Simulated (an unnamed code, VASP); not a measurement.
# ZnSe (Stilleite) in two plane-wave programs

Aim: how closely do two programs agree when they are given the same cell, functional and k mesh? The structure shown is the start of the unnamed-code relaxation below; VASP solves that cell, so the two are compared at the walk's first step.

Main program and level: unnamed code; plane waves, with VASP 6.6.1 beside it; LDA.

## Step 1: The starting structure

It takes space group R3m (No. 160, trigonal). Conventional cell: a = 3.819 Å, b = 3.819 Å, c = 9.775 Å, α = 90.00°, β = 90.00°, γ = 120.00°. Nearest to Zn lie 4 Se at 2.36 to 2.40 Å. Se has 4 Zn at 2.36 to 2.40 Å nearest. Farther neighbours and most contacts between anions are not listed.

Coordinates:

```cif
data_structure
_symmetry_space_group_name_H-M 'R3m:H'
_symmetry_Int_Tables_number 160
_cell_length_a 3.8186
_cell_length_b 3.8186
_cell_length_c 9.7750
_cell_angle_alpha 90.000
_cell_angle_beta 90.000
_cell_angle_gamma 120.000
_cell_volume 123.44
loop_
_atom_site_label
_atom_site_type_symbol
_atom_site_symmetry_multiplicity
_atom_site_Wyckoff_symbol
_atom_site_fract_x
_atom_site_fract_y
_atom_site_fract_z
_atom_site_occupancy
Zn1 Zn 3 a 0.00000 0.00000 0.00211 1
Se1 Se 3 a 0.00000 0.00000 0.24789 1
```

## Step 2: unnamed code: relaxation, LDA

The unnamed code runs on its PAW soft_1 files.

The two programs are compared at the cell with which this relaxation starts, whose forces are those of its first step.

Contents of input.yaml:

```yaml
crystal:
  lattice:
    - [0.0810835872, 2.7812487499, 2.7812487499]
    - [2.7812487499, 0.0810835872, 2.7812487499]
    - [2.7812487499, 2.7812487499, 0.0810835872]
  atoms:
    - { symbol: Zn, position: [-0.0021134193, -0.0021134193, -0.0021134193] }
    - { symbol: Se, position: [0.7521134193, 0.7521134193, 0.7521134193] }
  conventional_axes: [[-1, 1, 0], [0, -1, 1], [1, 1, 1]]
kpoints:
  mp_grid: { grid: [12, 12, 12] }
hamiltonian:
  xc: lda
  pseudopotentials: { kind: paw, paw: { folder: soft_1 }, xc_functional: pbe }
scf:
  occupations: { method: gaussian, width: 0.02 }
output:
  forces: true
  stress: true
  eigenvalues: true
relax:
  adjacent_minimum: "off"
  f_tol: 0.001
  max_steps: 60
  cell: { stress_tol: 0.01, fix: [a, b, gamma] }
```

Launch:

```bash
$ dft run input.yaml --threads 4 --pin off --max-ram 10240MiB --backend cpu --events-out ev --progress --plain --runs-dir out
```

Numbers of over 12 decimals in the logs are rounded to 6 here.

Output:

```text
Engine: dft, aarch64-unknown-linux-gnu
Pseudopotentials: kind: paw
Pseudopotential: Zn, paw, valence charge 12, recommended cutoff 420 eV (normal), soft_1/Zn.paw
Pseudopotential: Se, paw, valence charge 16, recommended cutoff 420 eV (normal), soft_1/Se.paw
Functional definition: SPW92
  exchange = slater_x
  correlation = pw_c
Crystal: 2 atoms, lattice volume = 41.147 Å³
Basis set: ecut = 420 eV, 821 PW (Γ)
Bands: 18, of which v1, the nominal top of the filled ones, is band 14 counted from 1 (13 counted from 0)
Symmetry: 6 space group operations
Space group: R3m (ITA 160), of the structure as read, at distance tolerance 3.5e-5 Å
k-points: 189 of 1728 (time reversal used)
Non-local potential: Zn, projectors of the file, l = 0: 2, l = 1: 2, l = 2: 3, l = 3: 1
Non-local potential: Se, projectors of the file, l = 0: 2, l = 1: 2, l = 2: 3, l = 3: 1
PAW form: soft (Blöchl's): semilocal exchange-correlation on the pseudo side does not see the compensation charge
PAW frozen core: Zn, regenerated for the run's functional, and the local potential with it (the file was generated under x = pbe(κ = 0.804, μ = 0.219515), c = pbe(β = 0.066725))
PAW frozen core: Se, regenerated for the run's functional, and the local potential with it (the file was generated under x = pbe(κ = 0.804, μ = 0.219515), c = pbe(β = 0.066725))
PAW one-centre angular grid: Zn, 590 points (default); XC on 64 Gauss nodes
PAW one-centre angular grid: Se, 590 points (default); XC on 64 Gauss nodes
Initial density: superposition of atomic densities (chi_scale 0.1, normalization cell, long waves kept (reshape's long-wave potential 0.00 eV rms))
Initial wavefunctions: pseudopotential atomic-orbital guess
Functional: x = slater, c = lda
SCF iter   1: F=—  HF=-8631.156281 eV  |F-HF|=—  |Δ(HF+E_count)|=         —  Δρ=6.01e-2  dr2=9.46e-1  ethr=3.10e-3  ⟨swp⟩=6.0  Hψ=18720  notcnv=0
preconditioner: auto → none  [insulator: Δε(μ)=1.341 eV  Ē_g=13.257 eV  σ=0.020 eV  W_gap=1.00  n_scr=14 (ndim 8)  ℏωp=24.6 eV  f_vac=0.024  D(μ)=0.00/eV (n_scr^D=0)  ε∞_Penn≈4.4]
SCF iter   2: F=—  HF=-8630.912878 eV  |F-HF|=—  |Δ(HF+E_count)|=   2.43e-1  Δρ=2.75e-2  dr2=1.85e-1  ethr=3.10e-3  ⟨swp⟩=3.0  Hψ=7866  notcnv=0
SCF iter   3: F=—  HF=-8630.831466 eV  |F-HF|=—  |Δ(HF+E_count)|=   8.14e-2  Δρ=1.21e-2  dr2=3.16e-2  ethr=6.61e-4  ⟨swp⟩=2.0  Hψ=7123  notcnv=0
SCF iter   4: F=—  HF=-8630.823057 eV  |F-HF|=—  |Δ(HF+E_count)|=   8.41e-3  Δρ=2.75e-3  dr2=1.67e-3  ethr=1.13e-4  ⟨swp⟩=2.8  Hψ=6464  notcnv=0
SCF iter   5: F=—  HF=-8630.823377 eV  |F-HF|=—  |Δ(HF+E_count)|=   3.20e-4  Δρ=9.70e-4  dr2=2.77e-4  ethr=5.97e-6  ⟨swp⟩=2.0  Hψ=6828  notcnv=0
SCF iter   6: F=—  HF=-8630.823411 eV  |F-HF|=—  |Δ(HF+E_count)|=   3.48e-5  Δρ=5.56e-5  dr2=9.53e-7  ethr=9.88e-7  ⟨swp⟩=2.0  Hψ=6202  notcnv=0
SCF iter   7: F=—  HF=-8630.823411 eV  |F-HF|=—  |Δ(HF+E_count)|=   5.38e-7  Δρ=1.57e-5  dr2=1.29e-7  ethr=3.57e-10  ⟨swp⟩=7.4  Hψ=20215  notcnv=0
SCF iter   8: F=-8630.823411 eV  HF=-8630.823411 eV  |F-HF|=8.51e-9  |Δ(HF+E_count)|=   5.27e-8  Δρ=7.79e-6  dr2=1.27e-8  ethr=3.57e-10  ⟨swp⟩=4.6  Hψ=13134  notcnv=0
SCF 1 converged in 8 iterations: F = -8630.823411 eV  dr2 = 1.27e-8
  greatest PAW one-centre occupation: 1.000 electrons in one spin orbital (limit 2), on the Se atom at site 1 (counted from 0), in its partial waves of l = 2
relax step   1: F+E_penalty+E_count = -8630.82341073 eV  Δ(F+E_penalty+E_count) = +0.000e0 eV  max|allowed force component| = 5.928e-2 eV/Å  Δτ_max = 0.0000 Å  P = +3.780 GPa  Ω = 41.147 Å³  fix = [a, b, gamma]  reactions: a +5.352, b +5.352 GPa  (8 SCF iters, dr2 threshold 1.00e-7 eV, accepted)
[...]
relax step   2: F+E_penalty+E_count = -8630.82475633 eV  Δ(F+E_penalty+E_count) = -1.346e-3 eV  max|allowed force component| = 3.325e-2 eV/Å  Δτ_max = 0.0059 Å  P = +3.302 GPa  Ω = 41.357 Å³  energy of the carried Pulay correction = -5.510e-5 eV  fix = [a, b, gamma]  reactions: a +4.922, b +4.922 GPa  (5 SCF iters, dr2 threshold 2.00e-7 eV, accepted)
[...]
relax step   3: F+E_penalty+E_count = -8630.82504644 eV  Δ(F+E_penalty+E_count) = -2.901e-4 eV  max|allowed force component| = 7.968e-4 eV/Å  Δτ_max = 0.0051 Å  P = +3.087 GPa  Ω = 41.441 Å³  energy of the carried Pulay correction = -7.716e-5 eV  fix = [a, b, gamma]  reactions: a +4.643, b +4.643 GPa  (5 SCF iters, dr2 threshold 6.91e-8 eV, accepted)
[...]
relax step   4: F+E_penalty+E_count = -8630.82504842 eV  Δ(F+E_penalty+E_count) = -1.979e-6 eV  max|allowed force component| = 5.602e-5 eV/Å  Δτ_max = 0.0000 Å  P = +3.098 GPa  Ω = 41.435 Å³  energy of the carried Pulay correction = -7.563e-5 eV  fix = [a, b, gamma]  reactions: a +4.646, b +4.646 GPa  (4 SCF iters, dr2 threshold 1.47e-9 eV, accepted)
[...]
relax step   5: F+E_penalty+E_count = -8630.82512582 eV  Δ(F+E_penalty+E_count) = -7.740e-5 eV  max|allowed force component| = 5.392e-5 eV/Å  Δτ_max = 0.0000 Å  P = +3.098 GPa  Ω = 41.435 Å³  fix = [a, b, gamma]  reactions: a +4.646, b +4.646 GPa  stress off target by 1.78e-3 GPa on what of the cell is left free  SCF on the basis re-selected at this cell (its energy is not comparable with the rows above)  (6 SCF iters)
basis re-selected at this cell: Δ(F+E_penalty+E_count) = -7.740e-5 eV, ΔP = -0.000 GPa vs the last step (what re-selecting the basis moved, of the pressure what is left beyond the Pulay correction that the steps carried, after the strain that the cell walked since its last selection, with what the two solves' SCF thresholds leave and, on support functions, any second-order correction that the steps lacked; it is no m [...]
SCF converged after 6 iterations
Free energy (F): -8630.825126 eV
Harris-Foulkes:  -8630.825126 eV  (|F-HF|=7.28e-12)
Internal energy: -8630.825126 eV  (E = F + TS)
E sigma→0 (E₀):  -8630.825126 eV
Fermi energy:    8.287787 eV
--- Per-component energies (eV) ---
  E_band       = -371.639387
  E_kinetic    = 261.967374
  E_local      = -4704.951085  (includes V_loc(G=0)·N_el)
  E_nonlocal   = 471.526643
  E_hartree    = 2180.112825
  E_xc         = -163.752431
  E_vxc        = -143.800721  (∫ρ·V_xc dr)
  E_paw        = -3870.971676  (= ΣΔE_a)
  E_vpaw       = -616.606581  (= ΣTr[D̂ρ^β])
  E_aug_tail   = -0.000672  (compensation charges beyond the density's cutoff)
  E_ewald      = -2808.530605
  E_core_change = 3.774503  (= ΣΔE_core)
  E_smearing   = -0.000000  (= −TS)
  E_closure    = -0.000000  (closes the sum)
  Σ components = -8630.825126   (vs F -8630.825126, Δ=0.00e0)
--- Forces (eV/Å), atoms counted from 1 ---
  atom   1  Zn     0.00005399     0.00005399     0.00005399
  atom   2  Se    -0.00005384    -0.00005384    -0.00005384
  max |Σ_I F_I| component: 1.55e-7 eV/Å
--- Stress (GPa, compression-positive) ---
        3.097902      -1.548060      -1.548060
       -1.548060       3.097902      -1.548060
       -1.548060      -1.548060       3.097902
  P = ⅓ Tr σ = 3.0979 GPa (30.979 kbar)
--- Band table (eV; the first three rows and the last of 189) ---
  k-point 0: bands = [... 10 lower, 0.9547, 7.2848, 7.6715, 7.6715, 8.9039, 12.8764, 13.4618, 13.4618]
  k-point 1: bands = [... 10 lower, 0.9542, 6.7873, 7.2704, 7.5819, 9.5164, 13.0627, 13.3541, 13.5914]
  k-point 2: bands = [... 10 lower, 0.9545, 5.5340, 7.0318, 7.3562, 10.1046, 13.3279, 13.6259, 13.8644]
  k-point 188: bands = [... 10 lower, 1.0866, 1.5009, 6.7393, 6.7393, 10.5035, 14.1388, 14.1388, 16.1582]
--- Relaxed structure (4 steps of the walk, 4 accepted, 1 SCFs on fresh bases) ---
  F+E_penalty+E_count = -8630.82512582 eV   max|allowed force component| = 5.392e-5 eV/Å   (the final SCF, on the basis selected at the relaxed cell)
  cell:  # Å, volume = 41.4351 Å³
    - [0.094269, 2.794435, 2.794435]
    - [2.794435, 0.094269, 2.794435]
    - [2.794435, 2.794435, 0.094269]
  atoms:
    - { symbol: Zn, position: [-0.00323631, -0.00323631, -0.00323631] }
    - { symbol: Se, position: [0.753236, 0.753236, 0.753236] }
```

It took 17 s on 4 threads of Arm Neoverse V2, shared host; peak memory 0.48 GiB.

In the SCF lines HF is the Harris–Foulkes energy and dr2 the Hartree energy of the density residual, in eV; the loop may stop once dr2 is under the threshold and the program's other checks hold. Hψ counts applications of the Hamiltonian.

## Step 3: VASP: single point, LDA, start cell, pair 1

The same cell, functional (in two slightly different forms), mesh and smearing now go to VASP, with its own data sets.

Lines of VASP's logs that name or quote its potential files are left out.

Contents of INCAR:

```
SYSTEM = ZnSe
PREC = Accurate
ENCUT = 400
EDIFF = 1E-06
NELM = 120
ISMEAR = 0
SIGMA = 0.02
LREAL = .FALSE.
ALGO = Normal
GGA = CA
NBANDS = 15
LORBIT = 11
LWAVE = .FALSE.
LCHARG = .FALSE.
ISIF = 2
LASPH = .TRUE.
GGA_COMPAT = .FALSE.
EFERMI = MIDGAP
KPAR = 2
```

Contents of POSCAR:

```
ZnSe
1.0
    0.0810840000      2.7812490000      2.7812490000
    2.7812490000      0.0810840000      2.7812490000
    2.7812490000      2.7812490000      0.0810840000
Zn Se
1 1
Direct
    0.9978866259      0.9978866259      0.9978866259
    0.7521132855      0.7521132855      0.7521132855
```

Contents of KPOINTS:

```
Automatic mesh
0
Gamma
12 12 12
0 0 0
```

The projector-augmented-wave data sets are Zn and Se (LDA family, release 64).

Launch:

```bash
$ mpirun -np 2 vasp_std
```

Output:

```text
[banner, memory and clock lines left out]
running    2 mpi-ranks, on    1 nodes
 distrk:  each k-point on    1 cores,    2 groups
 distr:  one band on    1 cores,    1 groups

 POSCAR found type information on POSCAR ZnSe
 POSCAR found :  2 types and       2 ions
 LDA part: xc-table for (Slater(with rela. corr.)+CA(PZ))
 , standard interpolation
 POSCAR, INCAR and KPOINTS ok, starting setup
 FFT: planning ... GRIDC
 FFT: planning ... GRID_SOFT
 FFT: planning ... GRID
 WAVECAR not read
 entering main loop
       N       E                     dE             d eps       ncg     rms          rms(c)
DAV:   1     0.762667370874E+02    0.76267E+02   -0.77068E+03  5685   0.118E+03
DAV:   2    -0.312260507015E+01   -0.79389E+02   -0.75407E+02  6300   0.233E+02
DAV:   3    -0.761812525916E+01   -0.44955E+01   -0.44800E+01  6965   0.581E+01
DAV:   4    -0.765144319548E+01   -0.33318E-01   -0.33314E-01  6720   0.539E+00
DAV:   5    -0.765161179450E+01   -0.16860E-03   -0.16860E-03  7189   0.351E-01    0.583E+00
DAV:   6    -0.736279825786E+01    0.28881E+00   -0.60212E-01  7859   0.282E+01    0.435E+00
DAV:   7    -0.733386763098E+01    0.28931E-01   -0.18233E-01  6846   0.436E+00    0.177E+00
DAV:   8    -0.732925903118E+01    0.46086E-02   -0.40897E-03  8620   0.975E-01    0.443E-01
DAV:   9    -0.732866095546E+01    0.59808E-03   -0.10566E-03  6594   0.280E-01    0.580E-02
DAV:  10    -0.732867698683E+01   -0.16031E-04   -0.14996E-04  7771   0.141E-01    0.206E-02
DAV:  11    -0.732866822928E+01    0.87576E-05   -0.19336E-05  8645   0.738E-02    0.515E-03
DAV:  12    -0.732866820592E+01    0.23361E-07   -0.34098E-06  6678   0.156E-02
   1 F= -.73286682E+01 E0= -.73286682E+01  d E =0.000000E+00
```

OUTCAR, selected parts (step 3):

```text
ion  position               nearest neighbor table
   1  0.998  0.998  0.998-   2 2.36   2 2.36   2 2.36   2 2.40
   2  0.752  0.752  0.752-   1 2.36   1 2.36   1 2.36   1 2.40

  LATTYP: Found a trigonal (rhomboedric) cell.
 ALAT       =     3.9341157348
 COS(alpha) =     0.5289290281

 Subroutine GETGRP returns: Found  6 space group operations
 (whereof  6 operations were pure point group operations)

The static configuration has the point symmetry C_3v.

 Found    189 irreducible k-points:

   k-points           NKPTS =    189   k-points in BZ     NKDIM =    189   number of bands    NBANDS=     15

   dimension x,y,z NGX =    28 NGY =   28 NGZ =   28
   dimension x,y,z NGXF=    56 NGYF=   56 NGZF=   56

   ENCUT  =  400.0 eV  29.40 Ry    5.42 a.u.   6.42  6.42  6.42*2*pi/ulx,y,z

   NELECT =      18.0000    total number of electrons

 k-points in reciprocal lattice and weights: Automatic mesh
   0.00000000  0.00000000  0.00000000       0.001
   0.08333333  0.00000000  0.00000000       0.003
   0.16666667  0.00000000  0.00000000       0.003
   0.25000000  0.00000000 -0.00000000       0.003
   0.33333333  0.00000000  0.00000000       0.003
   0.41666667  0.00000000 -0.00000000       0.003
   0.50000000  0.00000000 -0.00000000       0.002
   0.08333333  0.08333333 -0.00000000       0.003
   0.16666667  0.08333333 -0.00000000       0.007
[...]
-0.41666667  0.50000000  0.41666667       0.003
   0.50000000  0.50000000  0.50000000       0.001

 average (electrostatic) potential at core
       1 -37.5461       2 -61.4540

 E-fermi :   3.2242

 k-point     1 :       0.0000    0.0000    0.0000
  band No.  band energies     occupation
    ...
      5      -4.1886      2.00000
      6      -4.1886      2.00000
      7       2.2440      2.00000
      8       2.5481      2.00000
      9       2.5481      2.00000
     10       3.9004      0.00000
     11       7.7773      0.00000
     12       8.3158      0.00000
     13       8.3158      0.00000
     14      12.5171      0.00000
    ...

 k-point     2 :       0.0833    0.0000    0.0000
  band No.  band energies     occupation
    ...
      5      -4.1904      2.00000
      6      -4.1893      2.00000
      7       1.6915      2.00000
      8       2.2069      2.00000
      9       2.4560      2.00000
     10       4.5044      0.00000
     11       7.9609      0.00000
     12       8.2232      0.00000
     13       8.4526      0.00000
     14      12.9982      0.00000
    ...

 k-point     3 :       0.1667    0.0000    0.0000
  band No.  band energies     occupation
    ...
      5      -4.1938      2.00000
      6      -4.1898      2.00000
      7       0.4165      2.00000
      8       1.9749      2.00000
      9       2.2242      2.00000
     10       5.0874      0.00000
     11       8.2551      0.00000
     12       8.4941      0.00000
     13       8.7462      0.00000
     14      12.7591      0.00000
    ...

  Total        1.0206834      1.0206834      1.0206834     -0.4054997     -0.4054997     -0.4054997
  in kB       39.7435076     39.7435076     39.7435076    -15.7894000    -15.7894000    -15.7894000
  external PRESSURE =      39.7435076 kB  Pullay stress =       0.0000000 kB

  energy-cutoff  :      400.00
  volume of cell :       41.15
      direct lattice vectors                 reciprocal lattice vectors
     0.081084000  2.781249000  2.781249000    -0.187834349  0.182513389  0.182513389
     2.781249000  0.081084000  2.781249000     0.182513389 -0.187834349  0.182513389
     2.781249000  2.781249000  0.081084000     0.182513389  0.182513389 -0.187834349

 POSITION                                       TOTAL-FORCE (eV/Angst)
 -----------------------------------------------------------------------------------
      5.63165      5.63165      5.63165        -0.062421     -0.062421     -0.062421
      4.24461      4.24461      4.24461         0.062421      0.062421      0.062421
 -----------------------------------------------------------------------------------
    total drift:                                0.000336      0.000336      0.000336

  FREE ENERGIE OF THE ION-ELECTRON SYSTEM (eV)
  ---------------------------------------------------
  free  energy   TOTEN  =        -7.3286682059 eV

  energy  without entropy=       -7.3286682059  energy(sigma->0) =       -7.32866821

 total charge
# of ion       s       p       d       tot
------------------------------------------
    1        0.571   0.539   9.794  10.904
    2        1.439   2.472   0.040   3.951
--------------------------------------------------
tot          2.010   3.011   9.834  14.855

[... 3 further parts left out ...]
```

The run ends at a pressure of 3.97 GPa, with forces up to 0.11 eV/Å.

## Step 4: Differences

Known differences besides the potentials themselves: the two LDA forms differ slightly; the data sets hold 28 valence electrons in the unnamed code (on its PAW soft_1 files) and 18 in VASP; the cutoff is 420 eV in the unnamed code and 400 eV in VASP; VASP's log shows a relativistic correction to its local exchange, the unnamed code's none. Total energies have different zeros and are not compared.

Forces (eV/Å; atoms numbered as in POSCAR):

```
atom         unnamed x, y, z            VASP x, y, z
 Zn1  -0.059, -0.059, -0.059  -0.062, -0.062, -0.062
 Se2     0.059, 0.059, 0.059     0.062, 0.062, 0.062
```

The forces differ by 3.1 meV/Å r.m.s., which is 5.0 % of the r.m.s. force of 0.062 eV/Å (both taken over all components).

## Step 5: unnamed code: relaxation, LDA

The two programs are compared at the cell with which this relaxation starts, whose forces are those of its first step. The cell compared in this pair holds 41.71 Å³, against 41.15 Å³ for the pair before.

The structure compared here is the start of the unnamed-code relaxation; VASP solves that cell, so the two are compared at the walk's first step.

input.yaml, the sections that differ from step 2:

```yaml
crystal:
  lattice:
    - [0.0496431373, 2.7776450543, 2.7776450543]
    - [2.7776450543, 0.0496431373, 2.7776450543]
    - [2.7776450543, 2.7776450543, 0.0496431373]
  atoms:
    - { symbol: Zn, position: [-0.0010326796, -0.0010326796, -0.0010326796] }
    - { symbol: Se, position: [0.7510326796, 0.7510326796, 0.7510326796] }
  conventional_axes: [[-1, 1, 0], [0, -1, 1], [1, 1, 1]]
# kpoints, hamiltonian, scf, output, relax: as in step 2
```

Launch:

```bash
$ dft run input.yaml --threads 4 --pin off --max-ram 10240MiB --backend cpu --events-out ev --progress --plain --runs-dir out
```

Output:

```text
[...]
Crystal: 2 atoms, lattice volume = 41.712 Å³
Basis set: ecut = 420 eV, 845 PW (Γ)
Bands: 18, of which v1, the nominal top of the filled ones, is band 14 counted from 1 (13 counted from 0)
Symmetry: 6 space group operations
[...]
k-points: 189 of 1728 (time reversal used)
[...]
k-point 188: bands = [... 10 lower, 0.9523, 1.4367, 6.4845, 6.4845, 10.1235, 13.8319, 13.8319, 15.9205]
--- Relaxed structure (4 steps of the walk, 4 accepted, 1 SCFs on fresh bases) ---
[...]
cell:  # Å, volume = 41.9995 Å³
    - [0.062526, 2.790528, 2.790528]
    - [2.790528, 0.062526, 2.790528]
    - [2.790528, 2.790528, 0.062526]
  atoms:
    - { symbol: Zn, position: [-0.00211342, -0.00211342, -0.00211342] }
    - { symbol: Se, position: [0.752113, 0.752113, 0.752113] }
[key lines of the parts left out:]
SCF converged after 6 iterations
Free energy (F): -8630.845571 eV
Fermi energy:    8.052911 eV
P = ⅓ Tr σ = 2.0152 GPa (20.152 kbar)
```

The job ended after 16 s (4 threads of Arm Neoverse V2, shared host; peak memory 0.48 GiB).

(Part 1 of 2 ends here.)

[Lines on the potential files, build, host, timing and source positions are cut from VASP's logs without a mark.]

[Logs are printed without paths, hosts, clocks, repeated set-up lines and the standing remarks that a program may print on its own settings, such as how far it seeks lower states.]

[Hosts, paths, dates, database ids (printed as entryN), source tags and the programs' standing remarks are cut or masked in the printed files.]

[VASP runs that did not converge can be left out without a line of their own.]
